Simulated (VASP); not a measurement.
# HfReSi (P-62m) in VASP: single point with PBEsol

Aim: the single point of HfReSi with PBEsol.

Program: VASP 6.6.1. These are calculated values, not measurements. Logs are shortened: lines on timing, memory, paths and dates and some standing lists are left out, and cuts for length are marked.

## Step 1: The cell of the first run

The structure is hexagonal, space group P-62m (No. 189). Conventional cell: a = 6.967 Å, b = 6.967 Å, c = 3.405 Å, α = 90.00°, β = 90.00°, γ = 120.00°. Hf (site symmetry m2m) has 5 Si at 2.72 to 2.82 Å and 6 Re at 2.91 to 3.00 Å and 6 Hf at 3.41 to 3.67 Å within 3.7 Å. Si (site symmetry -6) has 3 Re at 2.63 Å and 6 Hf at 2.72 Å and 2 Si at 3.41 Å within 3.5 Å. Si (site symmetry -62m) has 6 Re at 2.47 Å and 3 Hf at 2.82 Å and 2 Si at 3.41 Å within 3.5 Å. Within 3.5 Å of Re (site symmetry m2m) lie 4 Si at 2.47 to 2.63 Å and 6 Hf at 2.91 to 3.00 Å and 4 Re at 3.09 to 3.41 Å.

## Step 2: Single point, PBEsol

INCAR reads:

```
SYSTEM = HfReSi
ALGO = Normal
EDIFF = 1E-6
ENCUT = 600
GGA = PS
GGA_COMPAT = .FALSE.
ISIF = 2
ISMEAR = 0
LASPH = .TRUE.
LCHARG = .FALSE.
LREAL = .FALSE.
LWAVE = .FALSE.
NBANDS = 42
NELM = 120
PREC = Accurate
SIGMA = 0.05
```

KPOINTS reads:

```
k-points
0
G
  6 6 10
  0 0 0
```

POSCAR reads:

```
HfReSi
1.0
    6.9667643411      0.0000000000      0.0000000000
   -3.4833821705      6.0333949015      0.0000000000
    0.0000000000      0.0000000000      3.4051480000
Hf Si Re
3 3 3
Direct
    0.4045980000      0.4045980000      0.5000000000
    0.5954020000      0.0000000000      0.5000000000
    0.0000000000      0.5954020000      0.5000000000
    0.6666666700      0.3333333300      0.0000000000
    0.3333333300      0.6666666700      0.0000000000
    0.0000000000      0.0000000000      0.5000000000
    0.7440140000      0.7440140000      0.0000000000
    0.2559860000      0.0000000000      0.0000000000
    0.0000000000      0.2559860000      0.0000000000
```

Potentials or basis: VASP PAW PBE potentials, release 64 (Hf_pv, Si, Re).

The run is started by

```bash
$ cat potpaw_PBE.64/Hf_pv/POTCAR potpaw_PBE.64/Si/POTCAR potpaw_PBE.64/Re/POTCAR > POTCAR
$ mpirun -np 1 vasp_std > vasp.out
```

OUTCAR:

```text
SYSTEM = HfReSi
   EDIFF = 1E-6
   ENCUT = 600
   GGA = PS
   ISIF = 2
   ISMEAR = 0
   LASPH = .TRUE.
   LREAL = .FALSE.
   NELM = 120
   PREC = Accurate

 ion  position               nearest neighbor table
   1  0.405  0.405  0.500-   5 2.72   5 2.72   4 2.72   4 2.72   6 2.82   7 2.91   7 2.91   8 3.00
                             8 3.00   9 3.00   9 3.00   2 3.67   2 3.67   3 3.67   3 3.67
   2  0.595  0.000  0.500-   4 2.72   4 2.72   5 2.72   5 2.72   6 2.82   8 2.91   8 2.91   7 3.00
                             7 3.00   9 3.00   9 3.00   1 3.67   3 3.67   1 3.67   3 3.67
   3  0.000  0.595  0.500-   5 2.72   5 2.72   4 2.72   4 2.72   6 2.82   9 2.91   9 2.91   8 3.00
                             8 3.00   7 3.00   7 3.00   2 3.67   1 3.67   2 3.67   1 3.67
   4  0.667  0.333  0.000-   9 2.63   8 2.63   7 2.63   2 2.72   2 2.72   3 2.72   3 2.72   1 2.72
                             1 2.72
   5  0.333  0.667  0.000-   8 2.63   9 2.63   7 2.63   3 2.72   3 2.72   2 2.72   2 2.72   1 2.72
                             1 2.72
   6  0.000  0.000  0.500-   9 2.47   9 2.47   7 2.47   7 2.47   8 2.47   8 2.47   3 2.82   1 2.82
                             2 2.82
   7  0.744  0.744  0.000-   6 2.47   6 2.47   4 2.63   5 2.63   1 2.91   1 2.91   2 3.00   2 3.00
                             3 3.00   3 3.00   9 3.09   8 3.09
   8  0.256  0.000  0.000-   6 2.47   6 2.47   5 2.63   4 2.63   2 2.91   2 2.91   1 3.00   1 3.00
                             3 3.00   3 3.00   9 3.09   7 3.09
   9  0.000  0.256  0.000-   6 2.47   6 2.47   4 2.63   5 2.63   3 2.91   3 2.91   2 3.00   2 3.00
                             1 3.00   1 3.00   7 3.09   8 3.09

  LATTYP: Found a hexagonal cell.
 ALAT       =     6.9667643411
 C/A-ratio  =     0.4887703722

  Lattice vectors:

 A1 = (   6.9667643411,   0.0000000000,   0.0000000000)
 A2 = (  -3.4833821705,   6.0333949015,   0.0000000000)
 A3 = (   0.0000000000,   0.0000000000,   3.4051480000)

Analysis of symmetry for initial positions (statically):
=====================================================================
 Subroutine PRICEL returns:
 Original cell was already a primitive cell.

 Routine SETGRP: Setting up the symmetry group for a
 hexagonal supercell.

 Subroutine GETGRP returns: Found 12 space group operations
 (whereof 12 operations were pure point group operations)
 out of a pool of 24 trial point group operations.

The static configuration has the point symmetry D_3h.

Analysis of symmetry for dynamics (positions and initial velocities):
=====================================================================
 Subroutine PRICEL returns:
 Original cell was already a primitive cell.

 Routine SETGRP: Setting up the symmetry group for a
 hexagonal supercell.

 Subroutine GETGRP returns: Found 12 space group operations
 (whereof 12 operations were pure point group operations)
 out of a pool of 24 trial point group operations.

The dynamic configuration has the point symmetry D_3h.

 Subroutine INISYM returns: Found 12 space group operations
 (whereof 12 operations are pure point group operations),
 and found     1 'primitive' translations

----------------------------------------------------------------------------------------

                                     Primitive cell

  volume of cell :     143.1294

  direct lattice vectors                    reciprocal lattice vectors
     6.966764341  0.000000000  0.000000000     0.143538657  0.082872082  0.000000000
    -3.483382171  6.033394902  0.000000000     0.000000000  0.165744165  0.000000000
     0.000000000  0.000000000  3.405148000     0.000000000  0.000000000  0.293672992

  length of vectors
     6.966764341  6.966764341  3.405148000     0.165744165  0.165744165  0.293672992

  position of ions in fractional coordinates (direct lattice)
     0.404598000  0.404598000  0.500000000
     0.595402000  0.000000000  0.500000000
     1.000000000  0.595402000  0.500000000
     0.666666670  0.333333330  0.000000000
     0.333333330  0.666666670  0.000000000
     0.000000000  0.000000000  0.500000000
     0.744014000  0.744014000  0.000000000
     0.255986000  0.000000000  0.000000000
     1.000000000  0.255986000  0.000000000

  ion indices of the primitive-cell ions
   primitive index   ion index
                 1           1
                 2           2
                 3           3
                 4           4
                 5           5
                 6           6
                 7           7
                 8           8
                 9           9

----------------------------------------------------------------------------------------

 KPOINTS: k-points

Automatic generation of k-mesh.
 Grid dimensions read from file:
 generate k-points for:    6    6   10

 Generating k-lattice:

  Cartesian coordinates                     Fractional coordinates (reciprocal lattice)
     0.023923110  0.013812014  0.000000000     0.166666667 -0.000000000  0.000000000
     0.000000000  0.027624027  0.000000000     0.000000000  0.166666667  0.000000000
     0.000000000  0.000000000  0.029367299     0.000000000  0.000000000  0.100000000

  Length of vectors
     0.027624027  0.027624027  0.029367299

  Shift w.r.t. Gamma in fractional coordinates (k-lattice)
     0.000000000  0.000000000  0.000000000

 Subroutine IBZKPT returns following result:
 ===========================================

 Found     42 irreducible k-points:

 Following reciprocal coordinates:
            Coordinates               Weight
  0.000000  0.000000  0.000000      1.000000
  0.166667  0.000000  0.000000      6.000000
  0.333333  0.000000  0.000000      6.000000
  0.500000 -0.000000  0.000000      3.000000
  0.166667  0.166667  0.000000      6.000000
  0.333333  0.166667  0.000000     12.000000
[... 16 lines left out ...]
  0.166667  0.000000  0.300000     12.000000
  0.333333  0.000000  0.300000     12.000000
 [... further k-points ...]
   k-points           NKPTS =     42   k-points in BZ     NKDIM =     42   number of bands    NBANDS=     42
   number of dos      NEDOS =    301   number of ions     NIONS =      9
   total plane-waves  NPLWV =  87808
   dimension x,y,z NGX =    56 NGY =   56 NGZ =   28
   dimension x,y,z NGXF=   112 NGYF=  112 NGZF=   56
   ions per type =               3   3   3
   NGX,Y,Z   is equivalent  to a cutoff of  13.36, 13.36, 13.67 a.u.
   NGXF,Y,Z  is equivalent  to a cutoff of  26.73, 26.73, 27.34 a.u.
 SYSTEM =  HfReSi
   PREC   = accura    normal or accurate (medium, high low for compatibility)
   ISTART =      0    job   : 0-new  1-cont  2-samecut
   ICHARG =      2    charge: 1-file 2-atom 10-const
   ISPIN  =      1    spin polarized calculation?
   LNONCOLLINEAR =      F non collinear calculations
   LSORBIT =      F    spin-orbit coupling
   LASPH  =      T    aspherical Exc in radial PAW
   ENCUT  =  600.0 eV  44.10 Ry    6.64 a.u.  13.91 13.91  6.80*2*pi/ulx,y,z
   NELM   =    120;   NELMIN=  2; NELMDL= -5     # of ELM steps
   EDIFF  = 0.1E-05   stopping-criterion for ELM
   LREAL  =      F    real-space projection
   EDIFFG = 0.1E-04   stopping-criterion for IOM
   NSW    =      0    number of steps for IOM
   IBRION =     -1    ionic relax: 0-MD 1-quasi-New 2-CG
   NFREE  =      0    steps in history (QN), initial steepest desc. (CG)
   ISIF   =      2    stress and relaxation
   ISYM   =      2    0-nonsym 1-usesym 2-fastsym
   POTIM  = 0.5000    time-step for ionic-motion
   TEBEG  =    0.0;   TEEND  =   0.0 temperature during run
   PSTRESS=    0.0 pullay stress
   NELECT =      63.0000    total number of electrons
   NUPDOWN=      -1.0000    fix difference up-down
   EMIN   =  10.00;   EMAX   =-10.00  energy-range for DOS
   EFERMI =   0.00;   METHOD = LEGACY
   ISMEAR =     0;   SIGMA  =   0.05  broadening in eV -4-tet -1-fermi 0-gaus
   EFERMI_NEDOS =   21; number of points for ismear=-14 and -15
   IALGO  =     38    algorithm
   IMIX   =      4    mixing-type and parameters
     AMIX     =   0.40;   BMIX     =  1.00
     AMIX_MAG =   1.60;   BMIX_MAG =  1.00
  volume/ion in A,a.u.               =      15.90       107.32
  Fermi-wavevector in a.u.,A,eV,Ry     =   1.245314  2.353301 21.099996  1.550806
  Thomas-Fermi vector in A             =   2.379541
   LORBIT       =      0    0 simple, 1 ext, 2 COOP (PROOUT), +10 PAW based schemes
   GGA     = PS    functional components
   LHFCALC =     F    Hartree Fock is set to
   AEXX    =    0.0000 exact exchange contribution
   IVDW    =     0    specifies the selected vdW correction
   LEPSILON=     F    determine dielectric tensor
   LRPA    =     F    only Hartree local field effects (RPA)
 non-spin polarized calculation
 Gauss-broadening in eV      SIGMA  =   0.05
  energy-cutoff  :      600.00
  volume of cell :      143.13
 maximum number of plane-waves:      4806
 NGX is ok and might be reduce to    56
   NGX = 27   NGY = 27   NGZ = 13

 number of electron      63.0000002 magnetization

 Free energy of the ion-electron system (eV)
  ---------------------------------------------------
  ext. energy  EPLUGINS =         0.00000000
  ---------------------------------------------------
  free energy    TOTEN  =       -96.25965697 eV

  energy without entropy =      -96.25607543  energy(sigma->0) =      -96.25786620

 E-fermi :   7.3309     XC(G=0): -12.4370

 val. band max:        7.3264656049   @ k =   0.0000   0.0000   0.1000
 cond. band min:       7.3847542718   @ k =   0.5000  -0.0000   0.2000
 fundamental gap:      0.0582886669
 Fermi energy:         7.3308632606

 k-point     1 :       0.0000    0.0000    0.0000
  band No.  band energies     occupation
      1     -22.9444      2.00000
      2     -22.8443      2.00000
      3     -22.8443      2.00000
      4     -22.7461      2.00000
      5     -22.7461      2.00000
      6     -22.7369      2.00000
[... 34 lines left out ...]
     41      10.2580      0.00000
     42      10.2705      0.00000
[... 994 lines left out ...]
      2     -22.8538      2.00000
      3     -22.8409      2.00000
      4     -22.8366      2.00000
      5     -22.8345      2.00000
      6     -22.8115      2.00000
[... 34 lines left out ...]
     41      10.8984      0.00000
     42      11.0560      0.00000

 [... further k-points ...]

------------------------ aborting loop because EDIFF is reached ----------------------------------------

  FORCE on cell =-STRESS in cart. coord.  units (eV):
  Direction    XX          YY          ZZ          XY          YZ          ZX
  --------------------------------------------------------------------------------------
  -------------------------------------------------------------------------------------
  Total       -5.7869232     -5.7869232     -5.6397505     -0.0000000      0.0000000     -0.0000000
  in kB      -64.7782837    -64.7782837    -63.1308455     -0.0000000      0.0000000     -0.0000000
  external PRESSURE =     -64.2291376 kB  Pullay stress =       0.0000000 kB

 VOLUME and BASIS-vectors are now :
 -----------------------------------------------------------------------------
  energy-cutoff  :      600.00
  volume of cell :      143.13
      direct lattice vectors                 reciprocal lattice vectors
     6.966764341  0.000000000  0.000000000     0.143538657  0.082872082  0.000000000
    -3.483382171  6.033394902  0.000000000     0.000000000  0.165744165  0.000000000
     0.000000000  0.000000000  3.405148000     0.000000000  0.000000000  0.293672992

 POSITION                                       TOTAL-FORCE (eV/Angst)
 -----------------------------------------------------------------------------------
      1.40937      2.44110      1.70257        -0.053061     -0.091904      0.000000
      4.14803      0.00000      1.70257         0.106121     -0.000000      0.000000
     -2.07401      3.59230      1.70257        -0.053061      0.091904      0.000000
      3.48338      2.01113      0.00000         0.000000     -0.000000      0.000000
     -0.00000      4.02226      0.00000         0.000000     -0.000000      0.000000
      0.00000      0.00000      1.70257         0.000000     -0.000000      0.000000
      2.59169      4.48893      0.00000         0.015583      0.026991      0.000000
      1.78339      0.00000      0.00000        -0.031167     -0.000000      0.000000
     -0.89170      1.54446      0.00000         0.015583     -0.026991     -0.000000
 -----------------------------------------------------------------------------------
    total drift:                                0.000001      0.000001     -0.000000

  FREE ENERGIE OF THE ION-ELECTRON SYSTEM (eV)
  ---------------------------------------------------
  free  energy   TOTEN  =       -96.2596569694 eV

  energy  without entropy=      -96.2560754257  energy(sigma->0) =      -96.25786620
```

Wall time 8.6 min (1 thread of Intel Xeon 8259CL, shared host); peak memory 0.47 GiB.

What came out:

| Item | Value |
| --- | --- |
| Free energy | -96.2597 eV |
| Pressure | -6.4 GPa |
| Largest force | 0.106 eV/Å |
| Band gap on the k mesh | zero (an odd number of electrons rules out a gap without spin polarisation) |

Forces on the atoms (eV/Å):
```
Hf  -0.053 -0.092  0.000
Hf   0.106  0.000  0.000
Hf  -0.053  0.092  0.000
Si   0.000  0.000  0.000
Si   0.000  0.000  0.000
Si   0.000  0.000  0.000
Re   0.016  0.027  0.000
Re  -0.031  0.000  0.000
Re   0.016 -0.027  0.000
```

Stress tensor (GPa, compression positive):
```
-6.48  0.00  0.00
 0.00 -6.48  0.00
 0.00  0.00 -6.31
```

Caveat: the cell stands under tension; the PAW data sets were made with another functional, which shifts forces and pressure a little; spin-orbit coupling is left out, which moves the levels of the heavy elements.

The gap in the log of VASP goes by the Fermi energy; the results here count the filled bands.